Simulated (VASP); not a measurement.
# ScGa (d3) (Cmcm) in VASP: single point with PBEsol+D3(BJ)

Aim: the single point of ScGa (d3) with PBEsol+D3(BJ).

Everything below comes from runs of VASP 6.6.1. Logs are shortened: lines on timing, memory, paths and dates and some standing lists are left out, and cuts for length are marked.

### 1 The crystal as given

Symmetry: Cmcm, No. 63, orthorhombic system. The conventional cell has a = 3.483 Å, b = 10.374 Å, c = 4.029 Å, α = 90.00°, β = 90.00°, γ = 90.00°. Around Sc (site symmetry m2m) lie 7 Ga at 2.77 to 2.94 Å. Around Ga (site symmetry m2m) lie 2 Ga at 2.57 Å and 7 Sc at 2.77 to 2.94 Å.

### 2 Single point, PBEsol+D3(BJ)

INCAR reads:

```
ALGO     = Fast           # electronic algorithm
EDIFF    = 1E-6           # SCF threshold, eV
ENCUT    = 520            # plane-wave cutoff, eV
GGA      = PS             # functional
ISIF     = 2              # what is computed and relaxed
ISMEAR   = 0              # smearing method
IVDW     = 12             # dispersion correction
LASPH    = T              # aspherical terms in the spheres
LCHARG   = F              # write CHGCAR
LREAL    = F              # projectors in reciprocal space
LWAVE    = F              # write WAVECAR
NBANDS   = 32             # bands
NELM     = 100            # most SCF steps
PREC     = Accurate       # precision mode
SIGMA    = 0.1            # smearing width, eV
```

KPOINTS reads:

```
k-points
0
Gamma
  12 12 12
```

POSCAR reads:

```
ScGa
1.0
    1.7414786286     -5.1870426141      0.0000000000
    1.7414786286      5.1870426141      0.0000000000
    0.0000000000      0.0000000000      4.0285235788
Sc Ga
2 2
Direct
    0.8479229607      0.1520770393      0.2500000000
    0.1520770393      0.8479229607      0.7500000000
    0.5767938386      0.4232061614      0.2500000000
    0.4232061614      0.5767938386      0.7500000000
```

Potentials or basis: VASP PAW PBE potentials, release 64 (Sc_sv, Ga_d).

Command:

```console
> cat potpaw_PBE.64/Sc_sv/POTCAR potpaw_PBE.64/Ga_d/POTCAR > POTCAR
> mpirun -np 1 vasp_std > vasp.out
```

OUTCAR:

```text
EDIFF = 1E-6
   ENCUT = 520
   GGA = PS
   ISIF = 2
   ISMEAR = 0
   IVDW = 12
   LASPH = T
   LREAL = F
   NELM = 100
   PREC = Accurate
 IVDW          = 12

 ion  position               nearest neighbor table
   1  0.848  0.152  0.250-   4 2.77   4 2.77   4 2.77   4 2.77   3 2.81   3 2.94   3 2.94   2 3.35
                             2 3.35   2 3.35   2 3.35
   2  0.152  0.848  0.750-   3 2.77   3 2.77   3 2.77   3 2.77   4 2.81   4 2.94   4 2.94   1 3.35
                             1 3.35   1 3.35   1 3.35
   3  0.577  0.423  0.250-   4 2.57   4 2.57   2 2.77   2 2.77   2 2.77   2 2.77   1 2.81   1 2.94
                             1 2.94
   4  0.423  0.577  0.750-   3 2.57   3 2.57   1 2.77   1 2.77   1 2.77   1 2.77   2 2.81   2 2.94
                             2 2.94

  LATTYP: Found a base centered orthorhombic cell.
 ALAT       =     3.4829572572
 B/A-ratio  =     2.9785278607
 C/A-ratio  =     1.1566388219

  Lattice vectors:

 A1 = (   1.7414786286,  -5.1870426141,   0.0000000000)
 A2 = (   1.7414786286,   5.1870426141,   0.0000000000)
 A3 = (   0.0000000000,   0.0000000000,   4.0285235788)

Analysis of symmetry for initial positions (statically):
=====================================================================
 Subroutine PRICEL returns:
 Original cell was already a primitive cell.

 Routine SETGRP: Setting up the symmetry group for a
 base centered orthorhombic supercell.

 Subroutine GETGRP returns: Found  8 space group operations
 (whereof  4 operations were pure point group operations)
 out of a pool of  8 trial point group operations.

The static configuration has the point symmetry C_2h.
 The point group associated with its full space group is D_2h.

Analysis of symmetry for dynamics (positions and initial velocities):
=====================================================================
 Subroutine PRICEL returns:
 Original cell was already a primitive cell.

 Routine SETGRP: Setting up the symmetry group for a
 base centered orthorhombic supercell.

 Subroutine GETGRP returns: Found  8 space group operations
 (whereof  4 operations were pure point group operations)
 out of a pool of  8 trial point group operations.

The dynamic configuration has the point symmetry C_2h.
 The point group associated with its full space group is D_2h.

 Subroutine INISYM returns: Found  8 space group operations
 (whereof  4 operations are pure point group operations),
 and found     1 'primitive' translations

----------------------------------------------------------------------------------------

                                     Primitive cell

  volume of cell :      72.7803

  direct lattice vectors                    reciprocal lattice vectors
     1.741478629 -5.187042614  0.000000000     0.287112338 -0.096394041  0.000000000
     1.741478629  5.187042614  0.000000000     0.287112338  0.096394041  0.000000000
     0.000000000  0.000000000  4.028523579     0.000000000  0.000000000  0.248229899

  length of vectors
     5.471577368  5.471577368  4.028523579     0.302861859  0.302861859  0.248229899

  position of ions in fractional coordinates (direct lattice)
     0.847922961  0.152077039  0.250000000
     0.152077039  0.847922961  0.750000000
     0.576793839  0.423206161  0.250000000
     0.423206161  0.576793839  0.750000000

  ion indices of the primitive-cell ions
   primitive index   ion index
                 1           1
                 2           2
                 3           3
                 4           4

----------------------------------------------------------------------------------------

 KPOINTS: k-points

Automatic generation of k-mesh.
 Grid dimensions read from file:
 generate k-points for:   12   12   12

 Generating k-lattice:

  Cartesian coordinates                     Fractional coordinates (reciprocal lattice)
     0.023926028 -0.008032837  0.000000000     0.083333333  0.000000000  0.000000000
     0.023926028  0.008032837  0.000000000     0.000000000  0.083333333  0.000000000
     0.000000000  0.000000000  0.020685825     0.000000000  0.000000000  0.083333333

  Length of vectors
     0.025238488  0.025238488  0.020685825

  Shift w.r.t. Gamma in fractional coordinates (k-lattice)
     0.000000000  0.000000000  0.000000000

 Subroutine IBZKPT returns following result:
 ===========================================

 Found    301 irreducible k-points:

 Following reciprocal coordinates:
            Coordinates               Weight
  0.000000  0.000000  0.000000      1.000000
  0.083333  0.000000  0.000000      4.000000
  0.166667 -0.000000  0.000000      4.000000
  0.250000  0.000000  0.000000      4.000000
  0.333333 -0.000000  0.000000      4.000000
  0.416667  0.000000  0.000000      4.000000
[... 16 lines left out ...]
  0.500000  0.166667  0.000000      4.000000
 -0.416667  0.166667  0.000000      4.000000
 [... further k-points ...]
   k-points           NKPTS =    301   k-points in BZ     NKDIM =    301   number of bands    NBANDS=     32
   number of dos      NEDOS =    301   number of ions     NIONS =      4
   total plane-waves  NPLWV =  52920
   dimension x,y,z NGX =    42 NGY =   42 NGZ =   30
   dimension x,y,z NGXF=    84 NGYF=   84 NGZF=   60
   ions per type =               2   2
   NGX,Y,Z   is equivalent  to a cutoff of  12.76, 12.76, 12.38 a.u.
   NGXF,Y,Z  is equivalent  to a cutoff of  25.52, 25.52, 24.76 a.u.
 SYSTEM =  unknown system
   PREC   = accura    normal or accurate (medium, high low for compatibility)
   ISTART =      0    job   : 0-new  1-cont  2-samecut
   ICHARG =      2    charge: 1-file 2-atom 10-const
   ISPIN  =      1    spin polarized calculation?
   LNONCOLLINEAR =      F non collinear calculations
   LSORBIT =      F    spin-orbit coupling
   LASPH  =      T    aspherical Exc in radial PAW
   ENCUT  =  520.0 eV  38.22 Ry    6.18 a.u.  10.17 10.17  7.49*2*pi/ulx,y,z
   NELM   =    100;   NELMIN=  2; NELMDL= -5     # of ELM steps
   EDIFF  = 0.1E-05   stopping-criterion for ELM
   LREAL  =      F    real-space projection
   EDIFFG = 0.1E-04   stopping-criterion for IOM
   NSW    =      0    number of steps for IOM
   IBRION =     -1    ionic relax: 0-MD 1-quasi-New 2-CG
   NFREE  =      0    steps in history (QN), initial steepest desc. (CG)
   ISIF   =      2    stress and relaxation
   ISYM   =      2    0-nonsym 1-usesym 2-fastsym
   POTIM  = 0.5000    time-step for ionic-motion
   TEBEG  =    0.0;   TEEND  =   0.0 temperature during run
   PSTRESS=    0.0 pullay stress
   NELECT =      48.0000    total number of electrons
   NUPDOWN=      -1.0000    fix difference up-down
   EMIN   =  10.00;   EMAX   =-10.00  energy-range for DOS
   EFERMI =   0.00;   METHOD = LEGACY
   ISMEAR =     0;   SIGMA  =   0.10  broadening in eV -4-tet -1-fermi 0-gaus
   EFERMI_NEDOS =   21; number of points for ismear=-14 and -15
   IALGO  =     68    algorithm
   IMIX   =      4    mixing-type and parameters
     AMIX     =   0.40;   BMIX     =  1.00
     AMIX_MAG =   1.60;   BMIX_MAG =  1.00
  volume/ion in A,a.u.               =      18.20       122.79
  Fermi-wavevector in a.u.,A,eV,Ry     =   1.425008  2.692875 27.628639  2.030648
  Thomas-Fermi vector in A             =   2.545438
   LORBIT       =      0    0 simple, 1 ext, 2 COOP (PROOUT), +10 PAW based schemes
   GGA     = PS    functional components
   LHFCALC =     F    Hartree Fock is set to
   AEXX    =    0.0000 exact exchange contribution
   IVDW    =    12    specifies the selected vdW correction
   LEPSILON=     F    determine dielectric tensor
   LRPA    =     F    only Hartree local field effects (RPA)
 non-spin polarized calculation
 RMM-DIIS sequential band-by-band and
 Gauss-broadening in eV      SIGMA  =   0.10
  energy-cutoff  :      520.00
  volume of cell :       72.78
 maximum number of plane-waves:      1986
 NGX is ok and might be reduce to    42
   NGX = 21   NGY = 21   NGZ = 15

 number of electron      48.0000004 magnetization

 Free energy of the ion-electron system (eV)
  ---------------------------------------------------
  ext. energy  EPLUGINS =         0.00000000
  ---------------------------------------------------
  free energy    TOTEN  =       -22.42057925 eV

  energy without entropy =      -22.40038676  energy(sigma->0) =      -22.41048301

 E-fermi :   5.4711     XC(G=0): -11.2948

 val. band max:        5.4704555635   @ k =  -0.1667   0.1667   0.4167
 cond. band min:       5.4790560753   @ k =  -0.2500   0.2500   0.5000
 fundamental gap:      0.0086005119
 Fermi energy:         5.4711095479

 k-point     1 :       0.0000    0.0000    0.0000
  band No.  band energies     occupation
      1     -43.5786      2.00000
      2     -43.5440      2.00000
      3     -22.4012      2.00000
      4     -22.3725      2.00000
      5     -22.2697      2.00000
      6     -22.2564      2.00000
[... 24 lines left out ...]
     31       8.3419      0.00000
     32       9.2833      0.00000

 k-point     2 :       0.0833    0.0000    0.0000
  band No.  band energies     occupation
      1     -43.5773      2.00000
      2     -43.5439      2.00000
      3     -22.3990      2.00000
      4     -22.3698      2.00000
      5     -22.2865      2.00000
      6     -22.2575      2.00000
[... 24 lines left out ...]
     31       8.6496      0.00000
     32       9.4630      0.00000

 k-point     3 :       0.1667   -0.0000    0.0000
  band No.  band energies     occupation
      1     -43.5738      2.00000
      2     -43.5439      2.00000
      3     -22.3938      2.00000
      4     -22.3618      2.00000
      5     -22.3164      2.00000
      6     -22.2609      2.00000
[... 24 lines left out ...]
     31       9.5263      0.00000
     32      10.0282      0.00000

 k-point     4 :       0.2500    0.0000    0.0000
  band No.  band energies     occupation
      1     -43.5686      2.00000
      2     -43.5441      2.00000
      3     -22.3902      2.00000
      4     -22.3502      2.00000
      5     -22.3498      2.00000
      6     -22.2690      2.00000
[... 24 lines left out ...]
     31       9.0098      0.00000
     32      10.1437      0.00000

 k-point     5 :       0.3333   -0.0000    0.0000
  band No.  band energies     occupation
      1     -43.5627      2.00000
      2     -43.5452      2.00000
      3     -22.3950      2.00000
      4     -22.3808      2.00000
      5     -22.3351      2.00000
      6     -22.2864      2.00000
[... 584 lines left out ...]
     31       9.1470      0.00000
     32       9.4821      0.00000

 k-point    22 :       0.4167    0.1667    0.0000
  band No.  band energies     occupation
      1     -43.5551      2.00000
      2     -43.5492      2.00000
      3     -22.4145      2.00000
      4     -22.3927      2.00000
      5     -22.3126      2.00000
      6     -22.2935      2.00000
[... 24 lines left out ...]
     31       8.9101      0.00000
     32       9.1237      0.00000

 k-point    23 :       0.5000    0.1667    0.0000
  band No.  band energies     occupation
      1     -43.5608      2.00000
      2     -43.5471      2.00000
      3     -22.3956      2.00000
      4     -22.3774      2.00000
      5     -22.3281      2.00000
      6     -22.2826      2.00000
[... 24 lines left out ...]
     31       8.5932      0.00000
     32       9.1914      0.00000

 k-point    24 :      -0.4167    0.1667    0.0000
  band No.  band energies     occupation
      1     -43.5668      2.00000
      2     -43.5459      2.00000
      3     -22.3790      2.00000
      4     -22.3566      2.00000
      5     -22.3433      2.00000
      6     -22.2736      2.00000
[... 24 lines left out ...]
     31       8.5541      0.00000
     32       9.4310      0.00000

 [... further k-points ...]

------------------------ aborting loop because EDIFF is reached ----------------------------------------

 Edisp (eV)   -1.67059

 E8    (eV) :    -1.1749

  FORCE on cell =-STRESS in cart. coord.  units (eV):
  Direction    XX          YY          ZZ          XY          YZ          ZX
  --------------------------------------------------------------------------------------
  -------------------------------------------------------------------------------------
  Total       0.06403     0.07621     0.07938     0.00000     0.00000     0.00000
  in kB       1.40953     1.67770     1.74739     0.00000     0.00000     0.00000
  external pressure =        1.61 kB  Pullay stress =        0.00 kB

 VOLUME and BASIS-vectors are now :
 -----------------------------------------------------------------------------
  energy-cutoff  :      520.00
  volume of cell :       72.78
      direct lattice vectors                 reciprocal lattice vectors
     1.741478629 -5.187042614  0.000000000     0.287112338 -0.096394041  0.000000000
     1.741478629  5.187042614  0.000000000     0.287112338  0.096394041  0.000000000
     0.000000000  0.000000000  4.028523579     0.000000000  0.000000000  0.248229899

 POSITION                                       TOTAL-FORCE (eV/Angst)
 -----------------------------------------------------------------------------------
      1.74148     -3.60938      1.00713         0.000000      0.004840      0.000000
      1.74148      3.60938      3.02139         0.000000     -0.004840      0.000000
      1.74148     -0.79667      1.00713         0.000000      0.001100     -0.000000
      1.74148      0.79667      3.02139         0.000000     -0.001100     -0.000000
 -----------------------------------------------------------------------------------
    total drift:                                0.000000     -0.000000      0.000000

  FREE ENERGIE OF THE ION-ELECTRON SYSTEM (eV)
  ---------------------------------------------------
  free  energy   TOTEN  =       -24.0911696339 eV

  energy  without entropy=      -24.0709771515  energy(sigma->0) =      -24.08107339
```

It took 9.1 min on 1 thread of Intel Xeon 6975P-C (Granite Rapids), shared host; peak memory 0.69 GiB.

Results:

```
Free energy                : -24.0912 eV
Pressure                   : 0.2 GPa
Largest force              : 0.005 eV/Å
Band gap on the k mesh     : none (metal or under the smearing width)
Dispersion energy per atom : -0.418 eV
```

Forces in eV/Å, atoms in the order of the input:
```
Sc   0.000  0.005  0.000
Sc   0.000 -0.005  0.000
Ga   0.000  0.001  0.000
Ga   0.000 -0.001  0.000
```

Caveat: the PAW data sets were made with another functional, which shifts forces and pressure a little; pairwise dispersion overbinds metals, which lowers pressure and volume.
